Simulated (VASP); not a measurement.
# BaTiO3 (P4mm) in VASP: single point with LDA

Aim: the single point of BaTiO3 with LDA.

Everything below comes from runs of VASP 6.6.1. Logs are shortened: lines on timing, memory, paths and dates and some standing lists are left out, and cuts for length are marked.

### Step 1. The cell of the first run

It takes space group P4mm (No. 99, tetragonal). The conventional cell has a = 3.926 Å, b = 3.926 Å, c = 3.975 Å, α = 90.00°, β = 90.00°, γ = 90.00°. Ba (site symmetry 4mm) has 12 O at 2.75 to 2.84 Å and 8 Ti at 3.39 to 3.44 Å within 3.6 Å. Ti (site symmetry 4mm) has 6 O at 1.85 to 2.12 Å within 2.5 Å. O (site symmetry 4mm) has 2 Ti at 1.85 to 2.12 Å within 2.5 Å. Within 2.6 Å of O (site symmetry 2mm) lie 2 Ti at 1.97 Å.

### Step 2. Single point, LDA, non-collinear spin, zero start, spin-orbit coupling

INCAR

```
PREC = Accurate
ENCUT = 520
EDIFF = 1E-6
ISMEAR = 0
SIGMA = 0.02
LREAL = F
LASPH = T
NELM = 150
ALGO = Normal
ISIF = 2
LWAVE = F
LCHARG = F
MAGMOM = 0 0 0 0 0 0 0 0 0 0 0 0 0 0 0
LORBIT = 11
LSORBIT = T
GGA_COMPAT = F
LORBMOM = T
LMAXMIX = 4
GGA = CA
NBANDS = 55
```

KPOINTS

```
regular mesh
0
Gamma
  6 6 6
```

POSCAR

```
BaTiO3
1.0
    3.9261698378      0.0000000000      0.0000000000
    0.0000000000      3.9261698378      0.0000000000
    0.0000000000      0.0000000000      3.9753869005
Ba Ti O
1 1 3
Direct
    0.0000000000      0.0000000000      0.0009768173
    0.5000000000      0.5000000000      0.4885127152
    0.5000000000      0.5000000000      0.0223828953
    0.5000000000      0.0000000000      0.5155637861
    0.0000000000      0.5000000000      0.5155637861
```

Potentials or basis: VASP PAW LDA potentials, release 64 (Ba_sv, Ti_sv, O).

Started as:

```bash
> cat potpaw_LDA.64/Ba_sv/POTCAR potpaw_LDA.64/Ti_sv/POTCAR potpaw_LDA.64/O/POTCAR > POTCAR
> mpirun -np 1 vasp_ncl > vasp.out
```

OUTCAR:

```text
PREC = Accurate
   ENCUT = 520
   EDIFF = 1E-6
   ISMEAR = 0
   LREAL = F
   LASPH = T
   NELM = 150
   ISIF = 2
   LORBIT = 11
   LSORBIT = T
   GGA = CA

 ion  position               nearest neighbor table
   1  0.000  0.000  0.001-   4 2.75   5 2.75   5 2.75   4 2.75   3 2.78   3 2.78   3 2.78   3 2.78
                             4 2.84   5 2.84   5 2.84   4 2.84   2 3.39   2 3.39   2 3.39   2 3.39
   2  0.500  0.500  0.489-   3 1.85   4 1.97   5 1.97   4 1.97   5 1.97   3 2.12   1 3.39   1 3.39
                             1 3.39   1 3.39   1 3.44   1 3.44   1 3.44   1 3.44
   3  0.500  0.500  0.022-   2 1.85   2 2.12   1 2.78   1 2.78   1 2.78   1 2.78
   4  0.500  0.000  0.516-   2 1.97   2 1.97   1 2.75   1 2.75   1 2.84   1 2.84
   5  0.000  0.500  0.516-   2 1.97   2 1.97   1 2.75   1 2.75   1 2.84   1 2.84

  LATTYP: Found a simple tetragonal cell.
 ALAT       =     3.9261698378
 C/A-ratio  =     1.0125356428

  Lattice vectors:

 A1 = (   3.9261698378,   0.0000000000,   0.0000000000)
 A2 = (   0.0000000000,   3.9261698378,   0.0000000000)
 A3 = (   0.0000000000,   0.0000000000,   3.9753869005)

Analysis of symmetry for initial positions (statically):
=====================================================================
 Subroutine PRICEL returns:
 Original cell was already a primitive cell.

 Routine SETGRP: Setting up the symmetry group for a
 simple tetragonal supercell.

 Subroutine GETGRP returns: Found  8 space group operations
 (whereof  8 operations were pure point group operations)
 out of a pool of 16 trial point group operations.

The static configuration has the point symmetry C_4v.

Analysis of symmetry for dynamics (positions and initial velocities):
=====================================================================
 Subroutine PRICEL returns:
 Original cell was already a primitive cell.

 Routine SETGRP: Setting up the symmetry group for a
 simple tetragonal supercell.

 Subroutine GETGRP returns: Found  8 space group operations
 (whereof  8 operations were pure point group operations)
 out of a pool of 16 trial point group operations.

The dynamic configuration has the point symmetry C_4v.

Analysis of structural, dynamic, and magnetic symmetry:
=====================================================================
 Subroutine PRICEL returns:
 Original cell was already a primitive cell.

 Routine SETGRP: Setting up the symmetry group for a
 simple tetragonal supercell.

 Subroutine GETGRP returns: Found  8 space group operations
 (whereof  8 operations were pure point group operations)
 out of a pool of 16 trial point group operations.

The overall configuration has the point symmetry C_4v.

 Subroutine INISYM returns: Found  8 space group operations
 (whereof  8 operations are pure point group operations),
 and found     1 'primitive' translations

----------------------------------------------------------------------------------------

                                     Primitive cell

  volume of cell :      61.2798

  direct lattice vectors                    reciprocal lattice vectors
     3.926169838  0.000000000  0.000000000     0.254701157  0.000000000  0.000000000
     0.000000000  3.926169838  0.000000000     0.000000000  0.254701157  0.000000000
     0.000000000  0.000000000  3.975386901     0.000000000  0.000000000  0.251547843

  length of vectors
     3.926169838  3.926169838  3.975386901     0.254701157  0.254701157  0.251547843

  position of ions in fractional coordinates (direct lattice)
     0.000000000  0.000000000  0.000976817
     0.500000000  0.500000000  0.488512715
     0.500000000  0.500000000  0.022382895
     0.500000000  0.000000000  0.515563786
     0.000000000  0.500000000  0.515563786

  ion indices of the primitive-cell ions
   primitive index   ion index
                 1           1
                 2           2
                 3           3
[... 127 lines left out ...]

 E-fermi :   4.1669     XC(G=0): -11.9656

 val. band max:        3.9462001555   @ k =   0.5000   0.5000   0.5000
 cond. band min:       5.7183255113   @ k =   0.0000   0.0000   0.0000
 fundamental gap:      1.7721253558
 Fermi energy:         4.1668811510

 k-point     1 :       0.0000    0.0000    0.0000
  band No.  band energies     occupation
      1     -51.7059      1.00000
      2     -51.7059      1.00000
      3     -28.7998      1.00000
      4     -28.7998      1.00000
      5     -28.1638      1.00000
      6     -28.1638      1.00000
[... 1309 lines left out ...]
     51      11.6491      0.00000
     52      11.6696      0.00000

 [... further k-points ...]

 [bands above 52 left out]

------------------------ aborting loop because EDIFF is reached ----------------------------------------

  FORCE on cell =-STRESS in cart. coord.  units (eV):
  Direction    XX          YY          ZZ          XY          YZ          ZX
  --------------------------------------------------------------------------------------
  -------------------------------------------------------------------------------------
  Total        0.9604364      0.9604364      0.9988191      0.0000000      0.0000000      0.0000000
  in kB       25.1108624     25.1108624     26.1143891      0.0000000      0.0000000      0.0000000
  external PRESSURE =      25.4453713 kB  Pullay stress =       0.0000000 kB

 VOLUME and BASIS-vectors are now :
 -----------------------------------------------------------------------------
  energy-cutoff  :      520.00
  volume of cell :       61.28
      direct lattice vectors                 reciprocal lattice vectors
     3.926169838  0.000000000  0.000000000     0.254701157  0.000000000  0.000000000
     0.000000000  3.926169838  0.000000000     0.000000000  0.254701157  0.000000000
     0.000000000  0.000000000  3.975386901     0.000000000  0.000000000  0.251547843

 POSITION                                       TOTAL-FORCE (eV/Angst)
 -----------------------------------------------------------------------------------
      0.00000      0.00000      0.00388         0.000000     -0.000000      0.030192
      1.96308      1.96308      1.94203         0.000000      0.000000      0.081561
      1.96308      1.96308      0.08898         0.000000     -0.000000     -0.083875
      1.96308      0.00000      2.04957         0.000000     -0.000000     -0.013939
      0.00000      1.96308      2.04957        -0.000000     -0.000000     -0.013939
 -----------------------------------------------------------------------------------
    total drift:                                0.000000      0.000000     -0.000122

  FREE ENERGIE OF THE ION-ELECTRON SYSTEM (eV)
  ---------------------------------------------------
  free  energy   TOTEN  =       -44.3621380219 eV

  energy  without entropy=      -44.3621380219  energy(sigma->0) =      -44.36213802

 orbital moment (x)

 # of ion     p       d       tot
 ----------------------------------------
  1        -0.000   0.000   0.000
  2        -0.000  -0.000  -0.000
  3        -0.000   0.000  -0.000
  4         0.000   0.000   0.000
  5        -0.000   0.000  -0.000
 ----------------------------------------
            0.000  -0.000  -0.000

 orbital moment (y)

 # of ion     p       d       tot
 ----------------------------------------
  1        -0.000   0.000   0.000
  2         0.000   0.000   0.000
  3        -0.000   0.000  -0.000
  4         0.000   0.000   0.000
  5         0.000   0.000   0.000
 ----------------------------------------
           -0.000   0.000   0.000

 orbital moment (z)

 # of ion     p       d       tot
 ----------------------------------------
  1         0.000   0.000   0.000
  2         0.000  -0.000  -0.000
  3         0.000   0.000   0.000
  4         0.000   0.000   0.000
  5         0.000   0.000   0.000
 ----------------------------------------
            0.000  -0.000   0.000

 Spin-Orbit-Coupling matrix elements

 Ion:    1  E_soc:     -0.4019597
 l=   1
     0.0000000    -0.0668206    -0.0668408
    -0.0668206     0.0000000    -0.0668206
    -0.0668408    -0.0668206     0.0000000
 l=   2
     0.0000000    -0.0000377     0.0000000    -0.0000377    -0.0001283
    -0.0000377     0.0000000    -0.0000962    -0.0000375    -0.0000322
     0.0000000    -0.0000962     0.0000000    -0.0000962     0.0000000
    -0.0000377    -0.0000375    -0.0000962     0.0000000    -0.0000322
    -0.0001283    -0.0000322     0.0000000    -0.0000322     0.0000000
 l=   3
     0.0000000     0.0000000     0.0000000     0.0000000     0.0000000     0.0000000     0.0000000
     0.0000000     0.0000000     0.0000000     0.0000000     0.0000000     0.0000000     0.0000000
     0.0000000     0.0000000     0.0000000     0.0000000     0.0000000     0.0000000     0.0000000
     0.0000000     0.0000000     0.0000000     0.0000000     0.0000000     0.0000000     0.0000000
[... 69 lines left out ...]
 l=   2
     0.0000000     0.0000000     0.0000000     0.0000000     0.0000000
     0.0000000     0.0000000     0.0000000     0.0000000     0.0000000
     0.0000000     0.0000000     0.0000000     0.0000000     0.0000000
     0.0000000     0.0000000     0.0000000     0.0000000     0.0000000
     0.0000000     0.0000000     0.0000000     0.0000000     0.0000000
 l=   3
     0.0000000     0.0000000     0.0000000     0.0000000     0.0000000     0.0000000     0.0000000
     0.0000000     0.0000000     0.0000000     0.0000000     0.0000000     0.0000000     0.0000000
     0.0000000     0.0000000     0.0000000     0.0000000     0.0000000     0.0000000     0.0000000
     0.0000000     0.0000000     0.0000000     0.0000000     0.0000000     0.0000000     0.0000000
     0.0000000     0.0000000     0.0000000     0.0000000     0.0000000     0.0000000     0.0000000
     0.0000000     0.0000000     0.0000000     0.0000000     0.0000000     0.0000000     0.0000000
     0.0000000     0.0000000     0.0000000     0.0000000     0.0000000     0.0000000     0.0000000

 total charge

# of ion       s       p       d       tot
------------------------------------------
    1        2.009   5.644   0.373   8.025
    2        2.231   6.311   1.809  10.351
    3        1.557   3.467   0.000   5.024
    4        1.554   3.470   0.000   5.024
    5        1.554   3.470   0.000   5.024
--------------------------------------------------
tot          8.906  22.361   2.181  33.448

 magnetization (x)

# of ion       s       p       d       tot
------------------------------------------
    1        0.000   0.000   0.000   0.000
    2        0.000  -0.000   0.000  -0.000
    3        0.000   0.000   0.000   0.000
    4        0.000   0.000   0.000   0.000
    5       -0.000  -0.000   0.000  -0.000
--------------------------------------------------
tot         -0.000   0.000   0.000   0.000

 magnetization (y)

# of ion       s       p       d       tot
------------------------------------------
    1       -0.000   0.000  -0.000  -0.000
    2        0.000   0.000   0.000   0.000
    3        0.000   0.000   0.000   0.000
    4        0.000   0.000   0.000   0.000
    5        0.000   0.000   0.000   0.000
--------------------------------------------------
tot          0.000   0.000  -0.000  -0.000

 magnetization (z)

# of ion       s       p       d       tot
------------------------------------------
    1        0.000  -0.000  -0.000  -0.000
    2       -0.000  -0.000   0.000  -0.000
    3        0.000   0.000   0.000   0.000
    4        0.000  -0.000   0.000  -0.000
    5        0.000  -0.000   0.000  -0.000
--------------------------------------------------
tot          0.000  -0.000  -0.000  -0.000
```

Run time: 6.7 min. Hardware: 1 thread of Intel Xeon Platinum 8488C (Sapphire Rapids), shared host; peak memory 0.42 GiB.

What came out:

```yaml
Free_energy: -44.3621 eV
Pressure: 2.5 GPa
Largest_force: 0.084 eV/Å
Net_moment: 0.00 μB per cell
Valence_electrons_inside_the_program's_atomic_spheres: Ba 8.03; Ti 10.35; O 5.02
```

Forces on the atoms (eV/Å):
```
Ba   0.000  0.000  0.030
Ti   0.000  0.000  0.082
O    0.000  0.000 -0.084
O    0.000  0.000 -0.014
O    0.000  0.000 -0.014
```

Stress tensor (GPa, compression positive):
```
2.51 0.00 0.00
0.00 2.51 0.00
0.00 0.00 2.61
```

Moments on the atoms (μB; x, y, z):
```
Ba  0.00 0.00 0.00
Ti  0.00 0.00 0.00
O   0.00 0.00 0.00
O   0.00 0.00 0.00
O   0.00 0.00 0.00
```
